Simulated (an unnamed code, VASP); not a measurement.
**TiS: VASP beside the unnamed code**

One calculation is typed for both programs; each brings its own data sets. How far apart do they land? The cell is taken from a series of runs on this material, whose earlier steps may have relaxed, scaled, displaced or heated it; both programs get it as it stands.

Calculated with the unnamed code; plane waves, with VASP 6.6.1 beside it; PBEsol.

## 1. Starting point

It takes space group P-6m2 (No. 187, hexagonal). Conventional cell: a = 3.221 Å, b = 3.221 Å, c = 3.185 Å, α = 90.00°, β = 90.00°, γ = 120.00°. Nearest to Ti lie 6 S at 2.45 Å. Nearest to S lie 6 Ti at 2.45 Å. Farther neighbours and most contacts between anions are not listed.

## 2. The unnamed code: relaxation of cell and atoms, PBEsol

The unnamed code runs on its PAW soft_1 files.

The relaxed volume is the usual yardstick between codes: in a stiff, nearly cubic crystal its relative difference is about their pressure difference at one cell divided by the bulk modulus.

File input.yaml:

```yaml
crystal:
  lattice:
    - [3.2205692644, 0.0, 0.0]
    - [-1.6102846322, 2.7890947976, 0.0]
    - [0.0, 0.0, 3.1847067608]
  atoms:
    - { symbol: Ti, position: [0.6666666667, 0.3333333333, 0.0] }
    - { symbol: S, position: [0.0, 0.0, 0.5] }
kpoints:
  mp_grid: { grid: [12, 12, 10] }
hamiltonian:
  xc: pbesol
  pseudopotentials: { kind: paw, paw: { folder: soft_1 }, xc_functional: pbe }
scf:
  occupations: { method: methfessel_paxton, width: 0.2 }
output:
  forces: true
  stress: true
  eigenvalues: true
relax:
  adjacent_minimum: "off"
  f_tol: 0.001
  max_steps: 60
  cell: { stress_tol: 0.01 }
```

The run is started by

```console
> dft run input.yaml --threads 4 --pin off --max-ram 12288MiB --backend cpu --events-out ev --progress --plain --runs-dir out
```

Numbers of over 12 decimals in the logs are rounded to 6 here.

The log of the run:

```text
Engine: dft, aarch64-unknown-linux-gnu
Pseudopotentials: kind: paw
Pseudopotential: Ti, paw, valence charge 12, recommended cutoff 420 eV (normal), soft_1/Ti.paw
Pseudopotential: S, paw, valence charge 6, recommended cutoff 420 eV (normal), soft_1/S.paw
Functional definition: PBEsol
  exchange = pbesol_x
  correlation = pbesol_c
Crystal: 2 atoms, lattice volume = 28.607 Å³
Basis set: ecut = 420 eV, 551 PW (Γ), exchange–correlation on 48×48×48 points (8 copies of the dense FFT grid, shifted against one another)
Bands: 13, of which v1, the nominal top of the filled ones, is band 9 counted from 1 (8 counted from 0)
Symmetry: 12 space group operations
Space group: P-6m2 (ITA 187), of the structure as read, at distance tolerance 3.1e-5 Å
k-points: 114 of 1440 (time reversal used)
Non-local potential: Ti, projectors of the file, l = 0: 3, l = 1: 2, l = 2: 3, l = 3: 1
Non-local potential: S, projectors of the file, l = 0: 2, l = 1: 2, l = 2: 1
PAW form: soft (Blöchl's): semilocal exchange-correlation on the pseudo side does not see the compensation charge
PAW frozen core: Ti, regenerated for the run's functional, and the local potential with it (the file was generated under x = pbe(κ = 0.804, μ = 0.219515), c = pbe(β = 0.066725))
PAW frozen core: S, regenerated for the run's functional, and the local potential with it (the file was generated under x = pbe(κ = 0.804, μ = 0.219515), c = pbe(β = 0.066725))
PAW one-centre angular grid: Ti, 590 points (default); XC on 64 Gauss nodes
PAW one-centre angular grid: S, 110 points (default); XC on 64 Gauss nodes
Initial density: superposition of atomic densities (chi_scale 0.1, normalization cell, long waves kept (reshape's long-wave potential 0.00 eV rms))
Initial wavefunctions: pseudopotential atomic-orbital guess
Functional: x = pbesol(κ = 0.804, μ = 0.123457), c = pbesol(β = 0.046)
SCF iter   1: F=—  HF=-3362.300743 eV  |F-HF|=—  |Δ(HF+E_count)|=         —  Δρ=4.40e-2  dr2=8.36e-1  ethr=3.10e-3  ⟨swp⟩=5.1  Hψ=8301  notcnv=0
preconditioner: auto → none  [metal: Δε(μ)=0.053 eV  Ē_g=7.819 eV  σ=0.200 eV  W_gap=0.22  n_scr=8 (ndim 8)  ℏωp=22.0 eV  f_vac=0.000  D(μ)=0.29/eV (n_scr^D=0)  sad-step TF]
SCF iter   2: F=—  HF=-3362.197568 eV  |F-HF|=—  |Δ(HF+E_count)|=   1.03e-1  S|Δr|=    0.00e0  Δρ=3.06e-2  dr2=4.48e-1  ethr=3.10e-3  ⟨swp⟩=1.4  Hψ=2450  notcnv=0
SCF iter   3: F=—  HF=-3362.084768 eV  |F-HF|=—  |Δ(HF+E_count)|=   1.13e-1  S|Δr|=    0.00e0  Δρ=3.44e-3  dr2=3.62e-3  ethr=2.49e-3  ⟨swp⟩=2.1  Hψ=2408  notcnv=0
SCF iter   4: F=—  HF=-3362.084196 eV  |F-HF|=—  |Δ(HF+E_count)|=   5.72e-4  S|Δr|=    0.00e0  Δρ=8.52e-4  dr2=1.84e-4  ethr=2.01e-5  ⟨swp⟩=2.1  Hψ=2863  notcnv=0
SCF iter   5: F=—  HF=-3362.084137 eV  |F-HF|=—  |Δ(HF+E_count)|=   5.97e-5  S|Δr|=    0.00e0  Δρ=1.11e-4  dr2=2.90e-6  ethr=1.02e-6  ⟨swp⟩=2.3  Hψ=2433  notcnv=0
SCF iter   6: F=—  HF=-3362.084135 eV  |F-HF|=—  |Δ(HF+E_count)|=   1.61e-6  S|Δr|=    0.00e0  Δρ=2.09e-5  dr2=3.60e-8  ethr=5.56e-10  ⟨swp⟩=4.9  Hψ=8687  notcnv=0
SCF iter   7: F=-3362.084135 eV  HF=-3362.084135 eV  |F-HF|=4.72e-10  |Δ(HF+E_count)|=   6.10e-9  S|Δr|=    0.00e0  Δρ=3.52e-6  dr2=1.81e-9  ethr=2.00e-10  ⟨swp⟩=2.6  Hψ=5123  notcnv=0
SCF 1 converged in 7 iterations: F = -3362.084135 eV  dr2 = 1.81e-9
  greatest PAW one-centre occupation: 0.998 electrons in one spin orbital (limit 2), on the Ti atom at site 0 (counted from 0), in its partial waves of l = 0
relax step   1: F+E_penalty+E_count = -3362.08413495 eV  Δ(F+E_penalty+E_count) = +0.000e0 eV  max|allowed force component| = 3.238e-17 eV/Å  Δτ_max = 0.0000 Å  P = -0.011 GPa  Ω = 28.607 Å³  (7 SCF iters, dr2 threshold 1.00e-7 eV, accepted)
[...]
relax step   2: F+E_penalty+E_count = -3362.08413735 eV  Δ(F+E_penalty+E_count) = -2.398e-6 eV  max|allowed force component| = 4.626e-17 eV/Å  Δτ_max = 0.0000 Å  P = +0.005 GPa  Ω = 28.601 Å³  energy of the carried Pulay correction = +1.794e-6 eV  (3 SCF iters, dr2 threshold 2.91e-9 eV, accepted)
[...]
relax step   3: F+E_penalty+E_count = -3362.08413750 eV  Δ(F+E_penalty+E_count) = -1.453e-7 eV  max|allowed force component| = 9.252e-18 eV/Å  Δτ_max = 0.0000 Å  P = -0.001 GPa  Ω = 28.603 Å³  energy of the carried Pulay correction = +1.092e-6 eV  (3 SCF iters, dr2 threshold 2.25e-9 eV, accepted)
[...]
relax step   4: F+E_penalty+E_count = -3362.08413567 eV  Δ(F+E_penalty+E_count) = +1.825e-6 eV  max|allowed force component| = 1.388e-17 eV/Å  Δτ_max = 0.0000 Å  P = -0.001 GPa  Ω = 28.603 Å³  stress off target by 6.07e-4 GPa  SCF on the basis re-selected at this cell (its energy is not comparable with the rows above)  (4 SCF iters)
basis re-selected at this cell: Δ(F+E_penalty+E_count) = +1.825e-6 eV, ΔP = +0.000 GPa vs the last step (what re-selecting the basis moved, of the pressure what is left beyond the Pulay correction that the steps carried, after the strain that the cell walked since its last selection, with what the two solves' SCF thresholds leave and, on support functions, any second-order correction that the steps lacked; it is no m [...]
SCF converged after 4 iterations
Stability not checked: this state was not tested for a lower state beside it, because cold or Methfessel-Paxton smearing, or corrected tetrahedra, fill the levels in a way that the test cannot read (fill_not_monotonic; see scf.lower_state_search)
Free energy (F): -3362.084136 eV
Harris-Foulkes:  -3362.084136 eV  (|F-HF|=9.09e-13)
Internal energy: -3362.086279 eV  (E = F + TS)
E sigma→0 (E₀):  -3362.084672 eV
Entropy (-TS):   0.002144 eV (1.072 meV/atom)
Fermi energy:    14.037968 eV
--- Per-component energies (eV) ---
  E_band       = -121.056613
  E_kinetic    = 391.146202
  E_local      = -968.255782  (includes V_loc(G=0)·N_el)
  E_nonlocal   = 96.513575
  E_hartree    = 386.758117
  E_xc         = -206.015548
  E_vxc        = -231.291163  (∫ρ·V_xc dr)
  E_paw        = -1609.426979  (= ΣΔE_a)
  E_vpaw       = -182.685582  (= ΣTr[D̂ρ^β])
  E_aug_tail   = -0.000081  (compensation charges beyond the density's cutoff)
  E_ewald      = -1453.007117
  E_core_change = 0.201334  (= ΣΔE_core)
  E_smearing   = 0.002144  (= −TS)
  E_closure    = 0.000000  (closes the sum)
  Σ components = -3362.084136   (vs F -3362.084136, Δ=0.00e0)
--- Forces (eV/Å), atoms counted from 1 ---
  atom   1  Ti     0.00000000     0.00000000    -0.00000000
  atom   2  S     -0.00000000     0.00000000    -0.00000000
  max |Σ_I F_I| component: 4.63e-17 eV/Å
--- Stress (GPa, compression-positive) ---
       -0.000468       0.000000       0.000000
       -0.000000      -0.000468      -0.000000
        0.000000      -0.000000      -0.000607
  P = ⅓ Tr σ = -0.0005 GPa (-0.005 kbar)
--- Band table (eV; the first three rows and the last of 114) ---
  k-point 0: bands = [... 5 lower, 10.8912, 10.8912, 11.3172, 11.7625, 15.4222, 15.4222, 16.8525, 16.8525]
  k-point 1: bands = [... 5 lower, 10.1424, 10.9508, 10.9508, 12.7249, 15.0530, 15.0530, 17.0694, 17.0694]
  k-point 2: bands = [... 5 lower, 8.6814, 11.1076, 11.1076, 13.7340, 14.4663, 14.4663, 17.1438, 17.1438]
  k-point 113: bands = [... 5 lower, 7.3987, 7.7728, 9.2182, 13.8791, 16.2749, 16.6061, 17.5399, 18.4036]
--- Relaxed structure (3 steps of the walk, 3 accepted, 1 SCFs on fresh bases) ---
  F+E_penalty+E_count = -3362.08413567 eV   max|allowed force component| = 1.388e-17 eV/Å   (the final SCF, on the basis selected at the relaxed cell)
  cell:  # Å, volume = 28.6032 Å³
    - [3.220085, 0.0, 0]
    - [-1.610043, 2.788676, 0]
    - [0, 0, 3.185288]
  atoms:
    - { symbol: Ti, position: [0.666667, 0.333333, 0] }
    - { symbol: S, position: [-2.7755575615628914e-17, 0, 0.5] }
```

Wall time 4 s (4 threads of Arm Neoverse V2, shared host); peak memory 0.44 GiB.

In the SCF lines HF is the Harris–Foulkes energy and dr2 the Hartree energy of the density residual, in eV; the loop may stop once dr2 is under the threshold and the program's other checks hold. Hψ counts applications of the Hamiltonian.

## 3. VASP: relaxation of cell and atoms, PBEsol

The same cell, functional, mesh and smearing now go to VASP, with its own data sets.

Lines of VASP's logs that name or quote its potential files are left out.

File INCAR:

```
SYSTEM = TiS
PREC = Accurate
ENCUT = 500
EDIFF = 1E-07
NELM = 120
ISMEAR = 1
SIGMA = 0.2
LREAL = .FALSE.
ALGO = Normal
GGA = PS
NBANDS = 15
LASPH = .TRUE.
LORBIT = 11
LWAVE = .FALSE.
LCHARG = .FALSE.
ISIF = 3
IBRION = 2
NSW = 80
EDIFFG = -0.005
GGA_COMPAT = .FALSE.
NELMIN = 4
```

File POSCAR:

```
TiS
1.0
    3.2205690000      0.0000000000      0.0000000000
   -1.6102850000      2.7890950000      0.0000000000
    0.0000000000      0.0000000000      3.1847070000
Ti S
1 1
Direct
    0.6666668139      0.3333332138      0.0000000000
    0.0000001472      0.9999998805      0.5000000000
```

File KPOINTS:

```
Automatic mesh
0
Gamma
12 12 10
0 0 0
```

PAW data sets: Ti_sv and S (PBE family, release 64).

The run is started by

```console
> mpirun -np 1 vasp_std
```

The log of the run:

```text
[banner, memory and clock lines left out]
running    1 mpi-ranks, on    1 nodes
 distrk:  each k-point on    1 cores,    1 groups
 distr:  one band on    1 cores,    1 groups

 POSCAR found type information on POSCAR TiS
 POSCAR found :  2 types and       2 ions
|                                                                             |
|               ----> ADVICE to this user running VASP <----                  |
|                                                                             |
|     You enforced a specific xc type in the INCAR file but a different       |
|     [... a line on the potential file left out ...]
|     I HOPE YOU KNOW WHAT YOU ARE DOING!                                     |
|                                                                             |

 LDA part: xc-table for (Slater+PW92), standard interpolation
 POSCAR, INCAR and KPOINTS ok, starting setup
 FFT: planning ... GRIDC
 FFT: planning ... GRID_SOFT
 FFT: planning ... GRID
 WAVECAR not read
 entering main loop
       N       E                     dE             d eps       ncg     rms          rms(c)
DAV:   1     0.151151259907E+03    0.15115E+03   -0.93230E+03  3427   0.135E+03
DAV:   2    -0.390956883371E+01   -0.15506E+03   -0.15016E+03  3539   0.361E+02
DAV:   3    -0.173665617374E+02   -0.13457E+02   -0.13344E+02  6517   0.936E+01
DAV:   4    -0.177768109493E+02   -0.41025E+00   -0.40993E+00  3776   0.144E+01
DAV:   5    -0.177878166228E+02   -0.11006E-01   -0.11005E-01  5208   0.224E+00    0.135E+01
DAV:   6    -0.160326390932E+02    0.17552E+01   -0.79878E+00  4508   0.339E+01    0.512E+00
DAV:   7    -0.159934009105E+02    0.39238E-01   -0.40153E-01  4043   0.771E+00    0.350E+00
DAV:   8    -0.159857394937E+02    0.76614E-02   -0.97409E-02  4723   0.283E+00    0.111E+00
DAV:   9    -0.159827443347E+02    0.29952E-02   -0.20857E-02  3855   0.170E+00    0.339E-01
DAV:  10    -0.159830311398E+02   -0.28681E-03   -0.13769E-03  4330   0.368E-01    0.193E-01
DAV:  11    -0.159829295611E+02    0.10158E-03   -0.44675E-04  4295   0.172E-01    0.472E-02
DAV:  12    -0.159829329273E+02   -0.33662E-05   -0.12295E-05  4064   0.337E-02    0.304E-02
DAV:  13    -0.159829328027E+02    0.12462E-06   -0.17819E-06  3952   0.129E-02    0.371E-03
DAV:  14    -0.159829329842E+02   -0.18150E-06   -0.18533E-07  4106   0.407E-03    0.267E-03
DAV:  15    -0.159829330405E+02   -0.56343E-07   -0.22375E-08  2004   0.199E-03
   1 F= -.15982933E+02 E0= -.15983648E+02  d E =-.159829E+02
 curvature:   0.00 expect dE= 0.000E+00 dE for cont linesearch  0.000E+00
 trial: gam= 0.00000 g(F)=  0.554E-41 g(S)=  0.137E-03 ort = 0.000E+00 (trialstep = 0.100E+01)
 search vector abs. value=  0.137E-03
 bond charge predicted
       N       E                     dE             d eps       ncg     rms          rms(c)
DAV:   1    -0.159844606192E+02   -0.15276E-02   -0.35363E-02  5235   0.256E+00    0.366E-01
DAV:   2    -0.159830793340E+02    0.13813E-02   -0.70048E-03  4233   0.110E+00    0.947E-02
DAV:   3    -0.159829008420E+02    0.17849E-03   -0.83318E-04  4543   0.240E-01    0.372E-02
DAV:   4    -0.159829064156E+02   -0.55736E-05   -0.23544E-04  5227   0.121E-01    0.290E-02
DAV:   5    -0.159829164362E+02   -0.10021E-04   -0.12600E-05  3756   0.270E-02    0.187E-02
DAV:   6    -0.159829283893E+02   -0.11953E-04   -0.29025E-05  5279   0.327E-02    0.440E-03
DAV:   7    -0.159829288837E+02   -0.49439E-06   -0.33496E-06  3637   0.123E-02    0.286E-03
DAV:   8    -0.159829286122E+02    0.27153E-06   -0.24471E-07  4344   0.463E-03    0.606E-04
DAV:   9    -0.159829286685E+02   -0.56348E-07   -0.77158E-09  1892   0.858E-04
   2 F= -.15982929E+02 E0= -.15983641E+02  d E =0.437198E-05
 trial-energy change:    0.000004  1 .order    0.000002   -0.000137    0.000142
 step:   0.4809(harm=  0.4913)  dis= 0.00000  next Energy=   -15.982966 (dE=-0.328E-04)
 bond charge predicted
       N       E                     dE             d eps       ncg     rms          rms(c)
DAV:   1    -0.159833770362E+02   -0.44842E-03   -0.95200E-03  5206   0.133E+00    0.189E-01
DAV:   2    -0.159830017115E+02    0.37532E-03   -0.18589E-03  4207   0.565E-01    0.492E-02
DAV:   3    -0.159829544470E+02    0.47265E-04   -0.21972E-04  4558   0.123E-01    0.193E-02
DAV:   4    -0.159829566853E+02   -0.22383E-05   -0.63227E-05  5211   0.631E-02    0.151E-02
DAV:   5    -0.159829602464E+02   -0.35610E-05   -0.33484E-06  3742   0.141E-02    0.974E-03
DAV:   6    -0.159829657013E+02   -0.54549E-05   -0.76779E-06  5278   0.168E-02    0.227E-03
DAV:   7    -0.159829657608E+02   -0.59548E-07   -0.89944E-07  3665   0.638E-03
   3 F= -.15982966E+02 E0= -.15983680E+02  d E =-.327203E-04
 curvature:  -0.25 expect dE=-0.101E-05 dE for cont linesearch -0.105E-06
 trial: gam= 0.08575 g(F)=  0.516E-39 g(S)=  0.411E-05 ort =-0.767E-05 (trialstep = 0.896E+00)
 search vector abs. value=  0.381E-05
 reached required accuracy - stopping structural energy minimisation
```

Parts of OUTCAR (step 3):

```text
ion  position               nearest neighbor table
   1  0.667  0.333  0.000-   2 2.45   2 2.45   2 2.45   2 2.45   2 2.45   2 2.45
   2  0.000  1.000  0.500-   1 2.45   1 2.45   1 2.45   1 2.45   1 2.45   1 2.45

  LATTYP: Found a hexagonal cell.
 ALAT       =     3.2205690000
 C/A-ratio  =     0.9888647006

 Subroutine GETGRP returns: Found 12 space group operations
 (whereof 12 operations were pure point group operations)

The static configuration has the point symmetry D_3h.

 Found    114 irreducible k-points:

   k-points           NKPTS =    114   k-points in BZ     NKDIM =    114   number of bands    NBANDS=     15

   dimension x,y,z NGX =    24 NGY =   24 NGZ =   24
   dimension x,y,z NGXF=    48 NGYF=   48 NGZF=   48

   ENCUT  =  500.0 eV  36.75 Ry    6.06 a.u.   5.87  5.87  5.81*2*pi/ulx,y,z

   NELECT =      18.0000    total number of electrons

 k-points in reciprocal lattice and weights: Automatic mesh
   0.00000000  0.00000000  0.00000000       0.001
   0.08333333 -0.00000000  0.00000000       0.004
   0.16666667 -0.00000000  0.00000000       0.004
   0.25000000 -0.00000000  0.00000000       0.004
   0.33333333 -0.00000000  0.00000000       0.004
   0.41666667 -0.00000000  0.00000000       0.004
   0.50000000 -0.00000000  0.00000000       0.002
   0.08333333  0.08333333  0.00000000       0.004
   0.16666667  0.08333333  0.00000000       0.008
[...]
0.33333333  0.25000000  0.50000000       0.008
   0.33333333  0.33333333  0.50000000       0.001

 average (electrostatic) potential at core
       1 -70.6863       2 -82.5339

 E-fermi :  10.1909

 k-point     1 :       0.0000    0.0000    0.0000
  band No.  band energies     occupation
    ...
      5      -5.7321      2.00000
      6       7.0420      2.00000
      7       7.0420      2.00000
      8       7.4637      2.00000
      9       7.9195      2.00000
     10      11.5625     -0.00000
     11      11.5625     -0.00000
     12      12.9911     -0.00000
     13      12.9911     -0.00000
     14      14.3412      0.00000
    ...

 k-point     2 :       0.0833   -0.0000    0.0000
  band No.  band energies     occupation
    ...
      5      -5.6347      2.00000
      6       6.5895      2.00000
      7       7.0614      2.00000
      8       7.3589      2.00000
      9       8.0886      2.00000
     10      11.5255     -0.00000
     11      11.7350     -0.00000
     12      12.6997     -0.00000
     13      12.8979     -0.00000
     14      14.8071      0.00000
    ...

 k-point     3 :       0.1667   -0.0000    0.0000
  band No.  band energies     occupation
    ...
      5      -5.3556      2.00000
      6       5.6335      2.00000
      7       7.1074      2.00000
      8       7.1090      2.00000
      9       8.3562      2.00000
     10      11.4266     -0.00000
     11      12.1594     -0.00000
     12      12.1707     -0.00000
     13      12.7017     -0.00000
     14      15.6331      0.00000
    ...

  Total       -0.0090471     -0.0090471      0.0026218      0.0000000      0.0000000     -0.0000000
  in kB       -0.5060073     -0.5060075      0.1466374      0.0000001      0.0000000     -0.0000000
  external PRESSURE =      -0.2884591 kB  Pullay stress =       0.0000000 kB

  energy-cutoff  :      500.00
  volume of cell :       28.65
      direct lattice vectors                 reciprocal lattice vectors
     3.221577783 -0.000000000 -0.000000000     0.310406908  0.179213540 -0.000000000
    -1.610789392  2.789968632 -0.000000000     0.000000000  0.358426969  0.000000000
     0.000000000 -0.000000000  3.187112135     0.000000000  0.000000000  0.313763670

 POSITION                                       TOTAL-FORCE (eV/Angst)
 -----------------------------------------------------------------------------------
      1.61079      0.92999      3.18711        -0.000000      0.000000     -0.000000
     -1.61079      2.78997      1.59356         0.000000     -0.000000      0.000000
 -----------------------------------------------------------------------------------
    total drift:                               -0.001483      0.000752      0.000000

  FREE ENERGIE OF THE ION-ELECTRON SYSTEM (eV)
  ---------------------------------------------------
  free  energy   TOTEN  =       -15.9829657608 eV

  energy  without entropy=      -15.9851077777  energy(sigma->0) =      -15.98367977

 reached required accuracy - stopping structural energy minimisation

 total charge
# of ion       s       p       d       tot
------------------------------------------
    1        2.163   6.157   2.021  10.342
    2        1.311   2.446   0.000   3.757
--------------------------------------------------
tot          3.474   8.603   2.021  14.099

[... 3 further parts left out ...]
```

CONTCAR:

```
TiS
   1.00000000000000
     3.2215777830050647   -0.0000000001808442   -0.0000000000000000
    -1.6107893918157636    2.7899686322050603   -0.0000000000000000
     0.0000000000000000   -0.0000000000000000    3.1871121351617679
  Ti              S
     1     1
Direct
     0.6666668139000009    0.3333332138000031    1.0000000000000000
     0.0000001471999980    0.9999998804999990    0.5000000000000000
```

This run has no spin polarisation, so a moment on Ti, if there is one, isn't seen.

## 4. Differences

Known differences besides the potentials themselves: the cutoff is 420 eV in the unnamed code and 500 eV in VASP; the unnamed code makes its cores anew for this functional, VASP keeps those of its PBE data sets; the unnamed code adds a Pulay correction to the stress that steers its cell, VASP none. Total energies have different zeros and are not compared.

Compared:

```
                                         quantity  unnamed  VASP  difference
                                      volume (Å³)   28.60  28.65     -0.15 %
edge a after relaxation, in the typed setting (Å)   3.220  3.222     -0.05 %
edge c after relaxation, in the typed setting (Å)   3.185  3.187     -0.06 %
```

## 5. Results

| Item | Value |
| --- | --- |
| difference in volume (relaxation of cell and atoms, PBEsol) | -0.15 % |

The difference in volume is -0.15 % (relaxation of cell and atoms, PBEsol), within the 1.2 % picked in this series as the mark of a large difference, as far as the stopping tolerances let one tell. Such differences can come from data sets, numerical settings and the points named under the comparisons, not from the functional's error against experiment.

[Lines on the potential files, build, host, timing and source positions are cut from VASP's logs without a mark.]

[Logs are printed without paths, hosts, clocks, repeated set-up lines and the standing remarks that a program may print on its own settings, such as how far it seeks lower states.]

[Hosts, paths, dates, database ids (printed as entryN), source tags and the programs' standing remarks are cut or masked in the printed files.]

[VASP runs that did not converge can be left out without a line of their own.]
